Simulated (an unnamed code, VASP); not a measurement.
# Cross-check of HfS3 between VASP and the unnamed code

Wanted: the spread between two codes on one cell, functional and k mesh.

Main program and level: unnamed code; plane waves, with VASP 6.6.1 beside it; band structure at PBE, band structure at r2SCAN and band structure at r2SCAN, spin-orbit coupling.

## (1) The structure

The structure is monoclinic, space group P2_1/m (No. 11). The conventional cell has a = 5.134 Å, b = 3.599 Å, c = 9.169 Å, α = 90.00°, β = 97.56°, γ = 90.00°. Hf has 8 S at 2.56 to 2.71 Å nearest. Nearest to S lie 1 S at 2.07 Å and 2 Hf at 2.57 Å. Nearest to S lie 4 Hf at 2.56 to 2.71 Å. Nearest to S lie 1 S at 2.07 Å and 2 Hf at 2.57 Å. Farther neighbours and most contacts between anions are not listed.

## (2) VASP: band structure, PBE

The same path points are solved in both programs, so levels can be compared one by one.

Lines of VASP's logs that name or quote its potential files are left out.

INCAR reads:

```
SYSTEM = HfS3
PREC = Accurate
ENCUT = 350
EDIFF = 1E-06
NELM = 100
ISMEAR = 0
SIGMA = 0.03
LREAL = .FALSE.
ALGO = Normal
GGA = PE
NBANDS = 48
LASPH = .TRUE.
LORBIT = 11
LWAVE = .FALSE.
LCHARG = .FALSE.
KPAR = 8
```

POSCAR reads:

```
HfS3
1.0
    5.1340115123      0.0000000000      0.0000000000
    0.0000000000      3.5988844500      0.0000000000
   -1.2058819440      0.0000000000      9.0894540011
Hf S
2 6
Direct
    0.7150253671      0.2500000000      0.3522013354
    0.2849746329      0.7500000000      0.6477986646
    0.4741911717      0.7500000000      0.1847290075
    0.5258088283      0.2500000000      0.8152709925
    0.7624604612      0.7500000000      0.5531895672
    0.2375395388      0.2500000000      0.4468104328
    0.1215191393      0.2500000000      0.8141795028
    0.8784808607      0.7500000000      0.1858204972
```

KPOINTS reads:

```
Automatic mesh
0
Gamma
4 6 4
0 0 0
```

KPOINTS_OPT reads:

```
Line mode
8
Line-mode
Reciprocal
  0.00000000   0.00000000   0.00000000 GAMMA
  0.00000000   0.00000000   0.50000000 Y

  0.00000000   0.00000000   0.50000000 Y
 -0.47133282   0.00000000   0.61070714 H

 -0.47133282   0.00000000   0.61070714 H
 -0.50000000   0.00000000   0.50000000 C

 -0.50000000   0.00000000   0.50000000 C
 -0.50000000   0.50000000   0.50000000 E

 -0.50000000   0.50000000   0.50000000 E
 -0.52866718   0.50000000   0.38929286 M1

 -0.52866718   0.50000000   0.38929286 M1
 -0.50000000   0.50000000   0.00000000 A

 -0.50000000   0.50000000   0.00000000 A
 -0.50000000   0.00000000   0.00000000 X

 -0.50000000   0.00000000   0.00000000 X
 -0.52866718   0.00000000   0.38929286 H1

 -0.47133282   0.50000000   0.61070714 M
  0.00000000   0.50000000   0.50000000 D

  0.00000000   0.50000000   0.50000000 D
  0.00000000   0.50000000   0.00000000 Z

  0.00000000   0.00000000   0.50000000 Y
  0.00000000   0.50000000   0.50000000 D
```

PAW data sets: Hf_pv and S (PBE family, release 64).

On the command line:

```
> mpirun -np 8 vasp_std
```

Numbers of over 12 decimals in the logs are rounded to 6 here.

Log:

```text
[banner, memory and clock lines left out]
running    8 mpi-ranks, on    1 nodes
 distrk:  each k-point on    1 cores,    8 groups
 distr:  one band on    1 cores,    1 groups

 POSCAR found type information on POSCAR HfS
 POSCAR found :  2 types and       8 ions
|                                                                             |
|           W    W    AA    RRRRR   N    N  II  N    N   GGGG   !!!           |
|           W    W   A  A   R    R  NN   N  II  NN   N  G    G  !!!           |
|           W    W  A    A  R    R  N N  N  II  N N  N  G       !!!           |
|           W WW W  AAAAAA  RRRRR   N  N N  II  N  N N  G  GGG   !            |
|           WW  WW  A    A  R   R   N   NN  II  N   NN  G    G                |
|           W    W  A    A  R    R  N    N  II  N    N   GGGG   !!!           |
|                                                                             |
|     For optimal performance we recommend to set                             |
|       NCORE = 2 up to number-of-cores-per-socket                            |
|     NCORE specifies how many cores store one orbital (NPAR=cpu/NCORE).      |
|     This setting can greatly improve the performance of VASP for DFT.       |
|     The default, NCORE=1 might be grossly inefficient on modern             |
|     multi-core architectures or massively parallel machines. Do your        |
|     Unfortunately you need to use the default for GW and RPA                |
|     calculations (for HF NCORE is supported but not extensively tested      |
|     yet).                                                                   |
|                                                                             |

 LDA part: xc-table for (Slater+PW92), standard interpolation
 POSCAR, INCAR and KPOINTS ok, starting setup
 FFT: planning ... GRIDC
 FFT: planning ... GRID_SOFT
 FFT: planning ... GRID
 WAVECAR not read
 entering main loop
       N       E                     dE             d eps       ncg     rms          rms(c)
DAV:   1     0.236862020529E+03    0.23686E+03   -0.21262E+04  4016   0.774E+02
DAV:   2    -0.396287232726E+02   -0.27649E+03   -0.26300E+03  4848   0.212E+02
DAV:   3    -0.568164199881E+02   -0.17188E+02   -0.17019E+02  4896   0.474E+01
DAV:   4    -0.571163582637E+02   -0.29994E+00   -0.29961E+00  4888   0.737E+00
DAV:   5    -0.571230021296E+02   -0.66439E-02   -0.66433E-02  4960   0.104E+00    0.689E+01
DAV:   6    -0.543210954506E+02    0.28019E+01   -0.40161E+00  4392   0.759E+00    0.471E+01
DAV:   7    -0.542626697215E+02    0.58426E-01   -0.24485E+00  4832   0.650E+00    0.462E+00
DAV:   8    -0.541319577917E+02    0.13071E+00   -0.66939E-01  4384   0.329E+00    0.259E+00
DAV:   9    -0.541306238395E+02    0.13340E-02   -0.70311E-02  4728   0.915E-01    0.107E+00
DAV:  11    -0.541299233329E+02    0.77117E-04   -0.13744E-03  4656   0.140E-01    0.756E-02
DAV:  12    -0.541299172927E+02    0.60403E-05   -0.13912E-04  4576   0.478E-02    0.102E-01
DAV:  13    -0.541299238700E+02   -0.65773E-05   -0.16880E-05  4856   0.139E-02    0.607E-02
DAV:  14    -0.541299310963E+02   -0.72263E-05   -0.12741E-05  4392   0.151E-02    0.521E-02
DAV:  15    -0.541299298421E+02    0.12542E-05   -0.20565E-06  4048   0.550E-03    0.170E-02
DAV:  16    -0.541299298345E+02    0.75247E-08   -0.44791E-07  2768   0.258E-03
   1 F= -.54129930E+02 E0= -.54129930E+02  d E =-.649508E-25
 Start KPOINTS_OPT (optional k-point list driver)
k-point batch [1-40\88]
       N       E                     dE             ncg
DAV:   1    -0.370173192397E+04   -0.36871E+05     4080
DAV:   2    -0.145456375120E+05   -0.10844E+05     4848
DAV:   3    -0.152211200820E+05   -0.67548E+03     4808
DAV:   4    -0.152335430823E+05   -0.12423E+02     4840
DAV:   5    -0.152338428230E+05   -0.29974E+00     4936
DAV:   6    -0.152338528920E+05   -0.10069E-01     4984
DAV:   7    -0.152338532618E+05   -0.36988E-03     4952
DAV:   8    -0.152338532780E+05   -0.16171E-04     4608
DAV:   9    -0.152338532787E+05   -0.65017E-06     3224
[...]
k-point batch [81-88\88]
       N       E                     dE             ncg
DAV:   1     0.383881220027E+05   -0.71787E+04      816
DAV:   2     0.362344444558E+05   -0.21537E+04      960
DAV:   3     0.361020506679E+05   -0.13239E+03      976
DAV:   4     0.360996372545E+05   -0.24134E+01     1008
DAV:   5     0.360995869973E+05   -0.50257E-01      976
DAV:   6     0.360995853684E+05   -0.16289E-02     1024
DAV:   7     0.360995853046E+05   -0.63759E-04      984
DAV:   8     0.360995853018E+05   -0.28004E-05      960
DAV:   9     0.360995853017E+05   -0.10561E-06      640
```

OUTCAR, selected parts (step 2):

```text
ion  position               nearest neighbor table
   1  0.715  0.250  0.352-   5 2.56   5 2.56   8 2.57   8 2.57   3 2.57   3 2.57   6 2.71   6 2.71

  LATTYP: Found a simple monoclinic cell.
 ALAT       =     5.1340115123
 B/A-ratio  =     0.7009887768
 C/A-ratio  =     1.7859516263
 COS(beta)  =    -0.1315159004

 Subroutine GETGRP returns: Found  4 space group operations
 (whereof  2 operations were pure point group operations)

The static configuration has the point symmetry S_2 .
 The point group associated with its full space group is C_2h.

 Found     40 irreducible k-points:

   k-points           NKPTS =     40   k-points in BZ     NKDIM =     40   number of bands    NBANDS=     48

   dimension x,y,z NGX =    32 NGY =   24 NGZ =   56
   dimension x,y,z NGXF=    64 NGYF=   48 NGZF=  112

   ENCUT  =  350.0 eV  25.72 Ry    5.07 a.u.   7.83  5.49 13.99*2*pi/ulx,y,z

   NELECT =      56.0000    total number of electrons

 k-points in reciprocal lattice and weights: Automatic mesh
   0.00000000  0.00000000  0.00000000       0.010
   0.25000000  0.00000000  0.00000000       0.021
   0.50000000  0.00000000  0.00000000       0.010
   0.00000000  0.16666667  0.00000000       0.021
   0.25000000  0.16666667  0.00000000       0.042
   0.50000000  0.16666667  0.00000000       0.021
   0.00000000  0.33333333  0.00000000       0.021
   0.25000000  0.33333333  0.00000000       0.042
   0.50000000  0.33333333  0.00000000       0.021
[...]
0.25000000  0.50000000  0.50000000       0.021
   0.50000000  0.50000000  0.50000000       0.010

 average (electrostatic) potential at core
       1 -38.2764       2 -38.2764       3 -87.5146       4 -87.5146       5 -86.6552
       6 -86.6552       7 -87.5088       8 -87.5088

 E-fermi :   4.0633

 k-point     1 :       0.0000    0.0000    0.0000
  band No.  band energies     occupation
    ...
     24       3.3179      2.00000
     25       3.4194      2.00000
     26       3.4588      2.00000
     27       3.6752      2.00000
     28       3.8525      2.00000
     29       5.0782      0.00000
     30       5.7605      0.00000
     31       7.6149      0.00000
     32       7.7433      0.00000
     33       7.9215      0.00000
    ...

 k-point     2 :       0.2500    0.0000    0.0000
  band No.  band energies     occupation
    ...
     24       2.7213      2.00000
     25       3.4641      2.00000
     26       3.4896      2.00000
     27       3.6525      2.00000
     28       3.8092      2.00000
     29       5.3398      0.00000
     30       5.7884      0.00000
     31       6.6335      0.00000
     32       7.0164      0.00000
     33       7.2735      0.00000
    ...

 k-point     3 :       0.5000    0.0000    0.0000
  band No.  band energies     occupation
    ...
     24       2.1065      2.00000
     25       3.2709      2.00000
     26       3.6030      2.00000
     27       3.6086      2.00000
     28       3.6332      2.00000
     29       5.3927      0.00000
     30       5.5467      0.00000
     31       5.7488      0.00000
     32       5.8032      0.00000
     33       6.9960      0.00000
    ...

  Total        2.3837116      2.6225188      4.2487279      0.0000000      0.0000000     -0.0124731
  in kB       22.7405916     25.0188100     40.5328334      0.0000000      0.0000000     -0.1189936
  external PRESSURE =      29.4307450 kB  Pullay stress =       0.0000000 kB

  energy-cutoff  :      350.00
  volume of cell :      167.94
      direct lattice vectors                 reciprocal lattice vectors
     5.134011512  0.000000000  0.000000000     0.194779462  0.000000000  0.025841050
     0.000000000  3.598884450  0.000000000     0.000000000  0.277863881  0.000000000
    -1.205881944  0.000000000  9.089454001     0.000000000  0.000000000  0.110017609

 POSITION                                       TOTAL-FORCE (eV/Angst)
 -----------------------------------------------------------------------------------
      3.24624      0.89972      3.20132        -0.000423     -0.000000      0.051464
      0.68189      2.69916      5.88814         0.000423     -0.000000     -0.051464
      2.21174      2.69916      1.67909        -0.228877      0.000000     -0.297550
      1.71639      0.89972      7.41037         0.228877     -0.000000      0.297550
      3.24740      2.69916      5.02819         0.001163     -0.000000      0.154064
      0.68073      0.89972      4.06126        -0.001163     -0.000000     -0.154064
     -0.35792      0.89972      7.40045        -0.241174     -0.000000      0.319359
      4.28605      2.69916      1.68901         0.241174     -0.000000     -0.319359
 -----------------------------------------------------------------------------------
    total drift:                               -0.000000      0.000000      0.000000

  FREE ENERGIE OF THE ION-ELECTRON SYSTEM (eV)
  ---------------------------------------------------
  free  energy   TOTEN  =       -54.1299298345 eV

  energy  without entropy=      -54.1299298345  energy(sigma->0) =      -54.12992983

 total charge
# of ion       s       p       d       tot
------------------------------------------
    1        0.284   6.473   1.552   8.309
    2        0.284   6.473   1.552   8.309
    3        1.366   2.337   0.000   3.703
    4        1.366   2.337   0.000   3.703
    5        1.324   2.462   0.000   3.786
    6        1.324   2.462   0.000   3.786
    7        1.366   2.337   0.000   3.704
    8        1.366   2.337   0.000   3.704
--------------------------------------------------
tot          8.680  27.221   3.104  39.005

[... 3 further parts left out ...]
```

Harder data sets than Hf_pv exist (the GW ones), and pressures, volumes and forces can shift noticeably with them.

## (3) the unnamed code: band structure, PBE

The unnamed code runs on its default PAW (the set named soft_2) files.

The same cell, functional, mesh and smearing now go to the unnamed code, which takes its cutoff from its data sets.

input.yaml reads:

```yaml
crystal:
  lattice:
    - [5.1340115123, 0.0, 0.0]
    - [0.0, 3.59888445, 0.0]
    - [-1.205881944, 0.0, 9.0894540011]
  atoms:
    - { symbol: Hf, position: [0.7150253671, 0.25, 0.3522013354] }
    - { symbol: Hf, position: [0.2849746329, 0.75, 0.6477986646] }
    - { symbol: S, position: [0.4741911717, 0.75, 0.1847290075] }
    - { symbol: S, position: [0.5258088283, 0.25, 0.8152709925] }
    - { symbol: S, position: [0.7624604612, 0.75, 0.5531895672] }
    - { symbol: S, position: [0.2375395388, 0.25, 0.4468104328] }
    - { symbol: S, position: [0.1215191393, 0.25, 0.8141795028] }
    - { symbol: S, position: [0.8784808607, 0.75, 0.1858204972] }
hamiltonian:
  xc: pbe
  pseudopotentials: { kind: paw }
kpoints:
  mp_grid: { grid: [4, 6, 4] }
  band_path:
    path:
      - [0.0, 0.0, 0.0]
      - [0.0, 0.0, 0.21429]
      - [0.0, 0.0, 0.42857]
      - [0.0, 0.0, 0.5]
      - [-0.06733, 0.0, 0.51582]
      - [-0.26933, 0.0, 0.56326]
      - [-0.47133, 0.0, 0.61071]
      - [-0.47952, 0.0, 0.57908]
      - [-0.49181, 0.0, 0.53163]
      - [-0.5, 0.0, 0.5]
      - [-0.5, 0.21429, 0.5]
      - [-0.5, 0.42857, 0.5]
      - [-0.5041, 0.5, 0.48418]
      - [-0.51638, 0.5, 0.43674]
      - [-0.52867, 0.5, 0.38929]
      - [-0.52048, 0.5, 0.27807]
      - [-0.50819, 0.5, 0.11123]
      - [-0.5, 0.5, 0.0]
      - [-0.5, 0.28571, 0.0]
      - [-0.5, 0.07143, 0.0]
      - [-0.5041, 0.0, 0.05561]
      - [-0.51638, 0.0, 0.22245]
      - [-0.52867, 0.0, 0.38929]
      - [-0.33667, 0.5, 0.57908]
      - [-0.13467, 0.5, 0.53163]
      - [0.0, 0.5, 0.5]
      - [0.0, 0.5, 0.28571]
      - [0.0, 0.5, 0.07143]
      - [0.0, 0.07143, 0.5]
      - [0.0, 0.28571, 0.5]
      - [0.0, 0.5, 0.5]
    npoints: 1
scf:
  occupations: { method: gaussian, width: 0.03 }
  n_extra_bands: 10
output:
  forces: true
  stress: true
  eigenvalues: true
```

On the command line:

```
> dft run input.yaml --threads 4 --pin off --max-ram 9216MiB --backend cpu --events-out ev --progress --plain --runs-dir out
```

Log:

```text
scf.n_extra_bands = 10 over 44 filled bands (N_el = 88.0): the run solves 54 bands
Engine: dft, aarch64-unknown-linux-gnu
Pseudopotentials: kind: paw
Pseudopotential: Hf, paw, valence charge 26, recommended cutoff 420 eV (normal), Hf.paw
Pseudopotential: S, paw, valence charge 6, recommended cutoff 420 eV (normal), S.paw
Functional definition: PBE
  parameter kappa = 0.804
  parameter beta = 0.066725
  exchange = pbe_x(kappa = kappa, mu = beta*pi^2/3)
  correlation = pbe_c(beta = beta)
Crystal: 8 atoms, lattice volume = 167.943 Å³
Basis set: ecut = 420 eV, 3297 PW (Γ), exchange–correlation on 72×50×128 points (8 copies of the dense FFT grid, shifted against one another)
Bands: 54, of which v1, the nominal top of the filled ones, is band 44 counted from 1 (43 counted from 0)
Symmetry: 4 space group operations
Space group: P21/m (ITA 11), of the structure as read, at distance tolerance 5.5e-5 Å
k-points: 40 of 96
Non-local potential: Hf, projectors of the file, l = 0: 3, l = 1: 2, l = 2: 2, l = 3: 3
Non-local potential: S, projectors of the file, l = 0: 2, l = 1: 2, l = 2: 2
PAW form: soft (Blöchl's): semilocal exchange-correlation on the pseudo side does not see the compensation charge
PAW one-centre angular grid: Hf, 590 points (default); XC on 64 Gauss nodes
PAW one-centre angular grid: S, 110 points (default); XC on 64 Gauss nodes
Initial density: superposition of atomic densities (neutral atoms: chi_scale 0, normalization atom), corrected by the library's trained network
Initial wavefunctions: pseudopotential atomic-orbital guess
Functional: x = pbe(κ = 0.804, μ = 0.219515), c = pbe(β = 0.066725)
SCF iter   1: F=—  HF=-36864.510495 eV  |F-HF|=—  |Δ(HF+E_count)|=         —  Δρ=3.66e-3  dr2=3.91e-2  ethr=1.77e-3  ⟨swp⟩=6.1  Hψ=8537  notcnv=0  defer=2
preconditioner: auto → Resta (q_TF=auto, 2.450 Å⁻¹)  ε∞=5.3  [insulator: Δε(μ)=1.147 eV  Ē_g=11.672 eV  σ=0.030 eV  W_gap=1.00  n_scr=40 (ndim 8)  ℏωp=24.3 eV  f_vac=0.086  D(μ)=0.00/eV (n_scr^D=0)  ε∞_Penn≈5.3]
SCF iter   2: F=—  HF=-36864.506458 eV  |F-HF|=—  |Δ(HF+E_count)|=   4.04e-3  Δρ=1.95e-3  dr2=8.08e-3  ethr=4.45e-5  ⟨swp⟩=2.1  Hψ=3712  notcnv=0  defer=142
SCF iter   3: F=—  HF=-36864.508233 eV  |F-HF|=—  |Δ(HF+E_count)|=   1.78e-3  Δρ=4.75e-4  dr2=5.77e-4  ethr=9.18e-6  ⟨swp⟩=2.0  Hψ=2916  notcnv=0  defer=142
SCF iter   4: F=—  HF=-36864.508441 eV  |F-HF|=—  |Δ(HF+E_count)|=   2.07e-4  Δρ=1.48e-4  dr2=5.31e-5  ethr=6.56e-7  ⟨swp⟩=2.0  Hψ=3470  notcnv=0  defer=142
SCF iter   5: F=—  HF=-36864.508426 eV  |F-HF|=—  |Δ(HF+E_count)|=   1.48e-5  Δρ=9.10e-5  dr2=2.19e-5  ethr=6.03e-8  ⟨swp⟩=2.0  Hψ=3778  notcnv=0  defer=142
SCF iter   6: F=—  HF=-36864.508425 eV  |F-HF|=—  |Δ(HF+E_count)|=   7.44e-7  Δρ=3.70e-5  dr2=3.81e-6  ethr=2.49e-8  ⟨swp⟩=2.0  Hψ=3344  notcnv=0  defer=142
SCF iter   7: F=—  HF=-36864.508429 eV  |F-HF|=—  |Δ(HF+E_count)|=   3.89e-6  Δρ=1.07e-5  dr2=4.75e-7  ethr=4.33e-9  ⟨swp⟩=2.0  Hψ=3305  notcnv=0  defer=142
SCF iter   8: F=-36864.508429 eV  HF=-36864.508429 eV  |F-HF|=2.00e-8  |Δ(HF+E_count)|=   4.53e-7  Δρ=3.14e-6  dr2=3.12e-8  ethr=1.14e-10  ⟨swp⟩=10.2  Hψ=9502  notcnv=0
SCF 1 converged in 8 iterations: F = -36864.508429 eV  dr2 = 3.12e-8
  greatest PAW one-centre occupation: 0.998 electrons in one spin orbital (limit 2), on the Hf atom at site 1 (counted from 0), in its partial waves of l = 0
NSCF: frozen V_eff on 31 k-points
SCF converged after 8 iterations
Free energy (F): -36864.508429 eV
Harris-Foulkes:  -36864.508429 eV  (|F-HF|=2.00e-8)
Internal energy: -36864.508429 eV  (E = F + TS)
E sigma→0 (E₀):  -36864.508429 eV
Fermi energy:    9.304501 eV
--- Per-component energies (eV) ---
  E_band       = -401.706709
  E_kinetic    = 1489.061360
  E_local      = -18560.169897  (includes V_loc(G=0)·N_el)
  E_nonlocal   = -2316.175147
  E_hartree    = 8611.556090
  E_xc         = -1184.415378
  E_vxc        = -1059.429589  (∫ρ·V_xc dr)
  E_paw        = -17454.880106  (= ΣΔE_a)
  E_vpaw       = 2821.886126  (= ΣTr[D̂ρ^β])
  E_aug_tail   = 0.000007  (compensation charges beyond the density's cutoff)
  E_ewald      = -7449.485360
  E_smearing   = -0.000000  (= −TS)
  E_closure    = 0.000000  (closes the sum)
  Σ components = -36864.508429   (vs F -36864.508429, Δ=0.00e0)
--- Forces (eV/Å), atoms counted from 1 ---
  atom   1  Hf    -0.00031021     0.00000000     0.05947086
  atom   2  Hf     0.00031021    -0.00000000    -0.05947086
  atom   3  S     -0.38997709    -0.00000000    -0.34323720
  atom   4  S      0.38997709     0.00000000     0.34323720
  atom   5  S      0.00156302     0.00000000     0.18796027
  atom   6  S     -0.00156302    -0.00000000    -0.18796027
  atom   7  S     -0.40230169    -0.00000000     0.36282379
  atom   8  S      0.40230169     0.00000000    -0.36282379
  max |Σ_I F_I| component: 5.55e-17 eV/Å
--- Stress (GPa, compression-positive) ---
        3.198605      -0.000000      -0.008994
       -0.000000       3.169850       0.000000
       -0.008994       0.000000       4.632658
  P = ⅓ Tr σ = 3.6670 GPa (36.670 kbar)
--- Band table (eV; the first three rows and the last of 40) ---
  k-point 0: bands = [... 40 lower, 8.3086, 8.3435, 8.5615, 8.7407, 9.9580, 10.6386, 12.4964, 12.6220, ... 6 higher]
  k-point 1: bands = [... 40 lower, 8.3399, 8.3721, 8.5428, 8.7241, 9.9056, 10.6899, 12.4847, 12.6283, ... 6 higher]
  k-point 2: bands = [... 40 lower, 8.3354, 8.3931, 8.5242, 8.7143, 9.8683, 10.7260, 12.4741, 12.6346, ... 6 higher]
  k-point 39: bands = [... 40 lower, 7.2519, 7.2519, 7.6663, 7.6663, 10.5271, 10.5271, 12.4266, 12.4266, ... 6 higher]
```

The job ended after 10 s (4 threads of Arm Neoverse V1, shared host; peak memory 0.67 GiB; 39 s of CPU time).

(Continued in part 2 of 3.)

[Lines on the potential files, build, host, timing and source positions are cut from VASP's logs without a mark.]

[Logs are printed without paths, hosts, clocks, repeated set-up lines and the standing remarks that a program may print on its own settings, such as how far it seeks lower states.]

[Hosts, paths, dates, database ids (printed as entryN), source tags and the programs' standing remarks are cut or masked in the printed files.]
